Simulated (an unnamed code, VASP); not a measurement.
# MoS2 in two plane-wave programs

Aim: how closely do two programs agree when they are given the same cell, functional and k mesh? The cell is taken from a series of runs on this material, whose earlier steps may have relaxed, scaled, displaced or heated it; both programs get it as it stands.

Program: the unnamed code. Level of theory: plane waves, with VASP 6.6.1 beside it; LDA. Results are calculated unless marked as measured.

## 1. The starting structure

Symmetry: Amm2, No. 38, orthorhombic system. Conventional cell: a = 28.387 Å, b = 3.280 Å, c = 5.515 Å, α = 90.00°, β = 90.00°, γ = 90.00°. Mo has 6 S at 2.39 to 2.41 Å nearest. Nearest to S lie 3 Mo at 2.39 to 2.41 Å. Nearest to S lie 3 Mo at 2.39 to 2.41 Å. Farther neighbours and most contacts between anions are not listed.

As a file:

```cif
data_structure
_symmetry_space_group_name_H-M 'P 1'
_symmetry_Int_Tables_number 1
_cell_length_a 3.2795
_cell_length_b 3.2082
_cell_length_c 28.3873
_cell_angle_alpha 90.000
_cell_angle_beta 90.000
_cell_angle_gamma 120.739
_cell_volume 256.71
loop_
_atom_site_label
_atom_site_type_symbol
_atom_site_fract_x
_atom_site_fract_y
_atom_site_fract_z
_atom_site_occupancy
Mo1 Mo 0.66523 0.33045 0.00000 1
Mo2 Mo 0.33348 0.66695 0.79055 1
Mo3 Mo 0.33348 0.66695 0.20945 1
S4 S 0.33015 0.66030 0.05345 1
S5 S 0.66852 0.33705 0.84401 1
S6 S 0.66857 0.33714 0.26281 1
S7 S 0.33015 0.66030 0.94655 1
S8 S 0.66857 0.33714 0.73719 1
S9 S 0.66852 0.33705 0.15599 1
```

## 2. The unnamed code: G0W0 gap, LDA

The unnamed code runs on its PAW soft_1 files.

Quasiparticle shifts depend on high empty states and on the cores, so they are the hardest test of two PAW sets.

Input file input.yaml:

```yaml
crystal:
  lattice:
    - [3.279535984, 0.0, 0.0]
    - [-1.639767992, 2.757438325, 0.0]
    - [0.0, 0.0, 28.3873198]
  atoms:
    - { symbol: Mo, position: [0.6652268492, 0.3304536985, 0.0] }
    - { symbol: Mo, position: [0.3334762134, 0.6669524268, 0.7905459445] }
    - { symbol: Mo, position: [0.3334762134, 0.6669524268, 0.2094540555] }
    - { symbol: S, position: [0.3301513503, 0.6603027005, 0.0534478626] }
    - { symbol: S, position: [0.6685238958, 0.3370477917, 0.8440125769] }
    - { symbol: S, position: [0.6685684492, 0.3371368983, 0.2628124796] }
    - { symbol: S, position: [0.3301513503, 0.6603027005, 0.9465521374] }
    - { symbol: S, position: [0.6685684492, 0.3371368983, 0.7371875204] }
    - { symbol: S, position: [0.6685238958, 0.3370477917, 0.1559874231] }
kpoints:
  mp_grid: { grid: [6, 6, 1] }
hamiltonian:
  xc: lda
  pseudopotentials: { kind: paw, paw: { folder: soft_1 }, xc_functional: pbe }
scf:
  occupations: { method: fixed }
gw:
  n_empty_bands: 937
  ecut_chi: 140
  qp_bands: [v3, c3]
  qp_kpoints: band_edges
  screening: { model: contour_deformation }
```

Command:

```sh
> dft run input.yaml --threads 3 --pin off --max-ram 92160MiB --backend cuda --events-out ev --progress --plain --runs-dir out --devices 1 --max-vram 13GiB
```

Numbers of over 12 decimals in the logs are rounded to 6 here.

Log:

```text
GPUs: using 1 of 1 available (devices: 1).
Engine: dft, x86_64-unknown-linux-gnu
Pseudopotentials: kind: paw
Pseudopotential: Mo, paw, valence charge 14, recommended cutoff 420 eV (normal), soft_1/Mo.paw
Pseudopotential: S, paw, valence charge 6, recommended cutoff 420 eV (normal), soft_1/S.paw
Functional definition: SPW92
  exchange = slater_x
  correlation = pw_c
device memory: the entry about to start is reckoned to put 4.0 GiB on a device that reports 45.9 GiB free (of which the cap on the GPU budget leaves the run 13.0 GiB)
GPU FFT provider: cuFFT
GPU libraries: cuBLAS 13.8.2, cuFFT 12.4.0, cuSOLVER 12.3.4
Crystal: 9 atoms, lattice volume = 256.710 Å³
Basis set: ecut = 420 eV, 5095 PW (Γ)
Bands: 48, of which v1, the nominal top of the filled ones, is band 39 counted from 1 (38 counted from 0)
Symmetry: 4 space group operations
Space group: Amm2 (ITA 38), of the structure as read, at distance tolerance 6.4e-5 Å
k-points: 13 of 36 (time reversal used)
Non-local potential: Mo, projectors of the file, l = 0: 3, l = 1: 2, l = 2: 2, l = 3: 1
Non-local potential: S, projectors of the file, l = 0: 2, l = 1: 2, l = 2: 1
PAW form: soft (Blöchl's): semilocal exchange-correlation on the pseudo side does not see the compensation charge
PAW frozen core: Mo, regenerated for the run's functional, and the local potential with it (the file was generated under x = pbe(κ = 0.804, μ = 0.219515), c = pbe(β = 0.066725))
PAW frozen core: S, regenerated for the run's functional, and the local potential with it (the file was generated under x = pbe(κ = 0.804, μ = 0.219515), c = pbe(β = 0.066725))
PAW one-centre angular grid: Mo, 590 points (default); XC on 64 Gauss nodes
PAW one-centre angular grid: S, 110 points (default); XC on 64 Gauss nodes
Initial density: superposition of atomic densities (neutral atoms: chi_scale 0, normalization atom)
Initial wavefunctions: pseudopotential atomic-orbital guess
GPU buffer pool allocated for 110592 grid points (all kernels)
GPU transforms: local potential and band sums: pruned to the plane-wave sphere, on 24×24×192
Functional: x = slater, c = lda
SCF iter   1: F=—  HF=-19758.945259 eV  |F-HF|=—  |Δ(HF+E_count)|=         —  Δρ=7.08e-2  dr2=2.00e1  ethr=3.10e-3  ⟨swp⟩=5.2  Hψ=2749  notcnv=0  defer=56
preconditioner: auto → Resta (q_TF=auto, 2.237 Å⁻¹)  ε∞=5.0  [insulator: Δε(μ)=0.776 eV  Ē_g=8.562 eV  n_scr=24 (ndim 8)  ℏωp=17.0 eV  f_vac=0.360  ε∞_Penn≈5.0  vacuum switching on, ρ_ref=5.3e-3 e/Å³]
SCF iter   2: F=—  HF=-19755.114465 eV  |F-HF|=—  |Δ(HF+E_count)|=    3.83e0  Δρ=2.91e-2  dr2=5.23e0  ethr=3.10e-3  ⟨swp⟩=3.8  Hψ=1596  notcnv=0  defer=67
SCF iter   3: F=—  HF=-19754.425515 eV  |F-HF|=—  |Δ(HF+E_count)|=   6.89e-1  Δρ=1.47e-2  dr2=4.95e-1  ethr=3.10e-3  ⟨swp⟩=2.9  Hψ=1035  notcnv=0  defer=63
SCF iter   4: F=—  HF=-19754.280331 eV  |F-HF|=—  |Δ(HF+E_count)|=   1.45e-1  Δρ=3.17e-3  dr2=5.56e-2  ethr=6.34e-4  ⟨swp⟩=2.6  Hψ=1051  notcnv=0  defer=76
SCF iter   5: F=—  HF=-19754.273343 eV  |F-HF|=—  |Δ(HF+E_count)|=   6.99e-3  Δρ=1.08e-3  dr2=6.61e-3  ethr=7.13e-5  ⟨swp⟩=2.8  Hψ=1050  notcnv=0  defer=91
SCF iter   6: F=—  HF=-19754.273149 eV  |F-HF|=—  |Δ(HF+E_count)|=   1.95e-4  Δρ=7.19e-4  dr2=3.98e-3  ethr=8.47e-6  ⟨swp⟩=2.7  Hψ=890  notcnv=0  defer=90
SCF iter   7: F=—  HF=-19754.272665 eV  |F-HF|=—  |Δ(HF+E_count)|=   4.83e-4  Δρ=1.67e-4  dr2=1.42e-4  ethr=5.10e-6  ⟨swp⟩=2.2  Hψ=824  notcnv=0  defer=91
SCF iter   8: F=—  HF=-19754.272697 eV  |F-HF|=—  |Δ(HF+E_count)|=   3.12e-5  Δρ=1.26e-4  dr2=1.29e-4  ethr=1.82e-7  ⟨swp⟩=2.7  Hψ=1149  notcnv=0  defer=78
SCF iter   9: F=—  HF=-19754.272683 eV  |F-HF|=—  |Δ(HF+E_count)|=   1.38e-5  Δρ=4.88e-5  dr2=7.71e-6  ethr=1.65e-7  ⟨swp⟩=2.0  Hψ=823  notcnv=0  defer=55
SCF iter  10: F=—  HF=-19754.272683 eV  |F-HF|=—  |Δ(HF+E_count)|=   6.56e-8  Δρ=2.85e-5  dr2=2.51e-6  ethr=9.88e-9  ⟨swp⟩=2.5  Hψ=1173  notcnv=0  defer=46
SCF iter  11: F=—  HF=-19754.272682 eV  |F-HF|=—  |Δ(HF+E_count)|=   4.07e-7  Δρ=8.99e-6  dr2=2.73e-7  ethr=3.22e-9  ⟨swp⟩=2.8  Hψ=1172  notcnv=0  defer=46
SCF iter  12: F=-19754.272682 eV  HF=-19754.272682 eV  |F-HF|=4.42e-9  |Δ(HF+E_count)|=   3.80e-8  Δρ=1.22e-6  dr2=7.63e-9  ethr=1.28e-10  ⟨swp⟩=13.2  Hψ=2507  notcnv=0
SCF 1 converged in 12 iterations: F = -19754.272682 eV  dr2 = 7.63e-9
  greatest PAW one-centre occupation: 0.998 electrons in one spin orbital (limit 2), on the Mo atom at site 2 (counted from 0), in its partial waves of l = 0
device memory: the entry about to start is reckoned to put 5.1 GiB (of the 5.1 GiB reckoned in all, the device holds 0.1 GiB already) on a device that reports 45.0 GiB free (of which the cap on the GPU budget leaves the run 12.9 GiB)
NSCF: frozen V_eff on 13 k-points
the band table was solved once the SCF had ended and its energy, with any forces and stress, was formed, with the checks that follow a solve (2676 applications of the Hamiltonian). They found nothing against the state; the energy, forces and stress were not computed again (output.eigenvalues in the input reference)
device memory: the entry about to start is reckoned to put 12.1 GiB on a device that reports 41.8 GiB free (of which the cap on the GPU budget leaves the run 13.0 GiB)
NSCF: frozen V_eff on 13 k-points
G₀W₀ screening: q 1/13
[... further progress lines ...]
device memory: the entry about to start is reckoned to put 1.2 GiB on a device that reports 50.0 GiB free (of which the cap on the GPU budget leaves the run 13.0 GiB)
NSCF: frozen V_eff on 1 k-points
SCF converged after 12 iterations
Free energy (F): -19754.272682 eV
Harris-Foulkes:  -19754.272682 eV  (|F-HF|=4.42e-9)
Internal energy: -19754.272682 eV  (E = F + TS)
E sigma→0 (E₀):  -19754.272682 eV
Fermi energy:    4.830673 eV
--- Per-component energies (eV) ---
  E_band       = -957.209406
  E_kinetic    = 1902.616243
  E_local      = -49774.871226  (includes V_loc(G=0)·N_el)
  E_nonlocal   = 672.516485
  E_hartree    = 23973.923838
  E_xc         = -1054.736902
  E_vxc        = -1155.624719  (∫ρ·V_xc dr)
  E_paw        = -12760.114572  (= ΣΔE_a)
  E_vpaw       = -549.684536  (= ΣTr[D̂ρ^β])
  E_aug_tail   = 0.000122  (compensation charges beyond the density's cutoff)
  E_ewald      = 17284.055697
  E_core_change = 2.337633  (= ΣΔE_core)
  E_smearing   = -0.000000  (= −TS)
  E_closure    = -0.000000  (closes the sum)
  Σ components = -19754.272682   (vs F -19754.272682, Δ=0.00e0)
--- Band table (eV; the first three rows and the last of 13) ---
  k-point 0: bands = [... 35 lower, 3.2792, 3.9480, 4.5496, 4.8307, 6.4788, 6.4985, 6.5136, 6.6320, ... 5 higher]
  k-point 1: bands = [... 35 lower, 3.4364, 3.7615, 3.9637, 3.9945, 6.2873, 6.2936, 6.3142, 6.4118, ... 5 higher]
  k-point 2: bands = [... 35 lower, 2.7730, 2.9765, 3.1116, 3.1790, 5.8857, 5.9678, 6.0417, 6.1202, ... 5 higher]
  k-point 12: bands = [... 35 lower, 2.5488, 3.3365, 3.4020, 3.4460, 5.8357, 5.8987, 5.9388, 6.3061, ... 5 higher]
--- G₀W₀: contour deformation, 8 samples at zero and on the imaginary axis and 2 off it, 36 q-points, 937 empty bands' worth ---
  eigenvalues of the whole cell's RPA ε∞ on this k-mesh (on a slab, of 1 + 4πα/V) = 2.1207, 10.9567, 11.1033; static W/v taken at q = 0 is 0.211449
  gw.qp_kpoints: band_edges: 8 of 13 stored k-points solved, in 1 pass; an edge of the gap read off the rows below is read off those points alone
    valence top: of the k-points left out ik 4 came nearest to being solved in a further pass, in band 39 (counted from 1, as in the quasiparticle table): it holds the edge there only if its correction is more favourable than any solved in that band by at least 0.787 eV; those differ by 0.202 eV
    conduction bottom: of the k-points left out ik 12 came nearest to being solved in a further pass, in band 41 (counted from 1, as in the quasiparticle table): it holds the edge there only if its correction is more favourable than any solved in that band by at least 0.469 eV; those differ by 0.255 eV
    ik  band        ε_KS         Σx   Σc(E_QP)       V_xc       Z   E_QP_lin       E_QP  E_QP is
     0    37      3.9480   -18.6256     0.7373   -17.9256  0.7159     3.9852     3.9853  root
     0    38      4.5496   -19.1360     0.6000   -18.5093  0.7237     4.5229     4.5229  root
     0    39      4.8307   -19.5191     0.3154   -19.2397  0.7233     4.8666     4.8667  root
     0    40      6.4788   -13.6626    -4.3584   -18.5146  0.7284     6.9790     6.9723  root
     0    41      6.4985   -13.6056    -4.3505   -18.4590  0.7243     7.0091     7.0014  root
     0    42      6.5136   -13.5278    -4.3775   -18.4064  0.7251     7.0223     7.0146  root
     1    37      3.7615   -19.1644     0.8634   -18.3445  0.7147     3.8051     3.8051  root
     1    38      3.9637   -19.1916     0.8457   -18.3294  0.7195     3.9473     3.9473  root
     1    39      3.9945   -19.2116     0.7012   -18.5421  0.7216     4.0262     4.0262  root
     1    40      6.2873   -13.6464    -4.3445   -18.4614  0.7231     6.7645     6.7579  root
     1    41      6.2936   -14.0018    -4.1856   -18.6266  0.7181     6.7387     6.7328  root
     1    42      6.3142   -13.7455    -4.4903   -18.7813  0.7319     6.8682     6.8597  root
     2    37      2.9765   -18.4963     1.1652   -17.3390  0.7128     2.9844     2.9844  root
     2    38      3.1116   -18.7936     1.1411   -17.6612  0.7120     3.1202     3.1202  root
     2    39      3.1790   -18.9306     1.0532   -17.9298  0.7136     3.2314     3.2315  root
     2    40      5.8857   -15.1698    -4.4040   -20.1512  0.7167     6.4724     6.4631  root
     2    41      5.9678   -15.2145    -4.4275   -20.2235  0.7122     6.5599     6.5493  root
     2    42      6.0417   -15.2784    -4.4682   -20.3163  0.7132     6.6221     6.6114  root
     3    37      3.3159   -17.5550     1.0845   -16.3688  0.7283     3.2140     3.2141  root
     3    38      3.4122   -17.8629     1.0153   -16.7664  0.7243     3.3308     3.3311  root
     3    39      3.4747   -18.1218     0.9588   -17.1241  0.7257     3.4356     3.4357  root
     3    40      5.9491   -16.4539    -4.7743   -21.9173  0.7082     6.6532     6.6382  root
     3    41      5.9739   -16.4399    -4.7761   -21.9107  0.7053     6.6852     6.6685  root
     3    42      5.9941   -16.4295    -4.7963   -21.9117  0.7063     6.6956     6.6800  root
[...]
10    41      5.9202   -13.7401    -4.2768   -18.5448  0.7242     6.4555     6.4480  root
    10    42      6.1384   -14.5668    -4.5450   -19.6504  0.7136     6.6865     6.6770  root
    11    37      3.1801   -17.6503     1.1926   -16.3520  0.7257     3.0741     3.0744  root
    11    38      3.2861   -17.9765     1.1290   -16.7626  0.7221     3.2010     3.2012  root
    11    39      3.3536   -18.2491     1.0755   -17.1321  0.7234     3.3121     3.3121  root
    11    40      5.9006   -16.2155    -4.7067   -21.5943  0.7093     6.5868     6.5727  root
    11    41      5.9292   -16.1916    -4.7076   -21.5759  0.7061     6.6209     6.6059  root
    11    42      5.9516   -16.1701    -4.7281   -21.5646  0.7070     6.6319     6.6179  root
```

Run time: 93 s. Hardware: 1 × NVIDIA H100 80GB HBM3 (shared by up to 6 runs) with 3 threads of AMD EPYC 7R13 (Zen 3), shared host; peak memory 4.4 GiB.

Reading the cycles: dr2 is the Hartree energy of the density residual (eV), the measure of convergence; HF is the Harris–Foulkes estimate of the energy, which meets the free energy F at convergence.

(Part 1 of 2 ends here.)

[Lines on the potential files, build, host, timing and source positions are cut from VASP's logs without a mark.]

[Logs are printed without paths, hosts, clocks, repeated set-up lines and the standing remarks that a program may print on its own settings, such as how far it seeks lower states.]

[Hosts, paths, dates, database ids (printed as entryN), source tags and the programs' standing remarks are cut or masked in the printed files.]

[VASP runs that did not converge can be left out without a line of their own.]
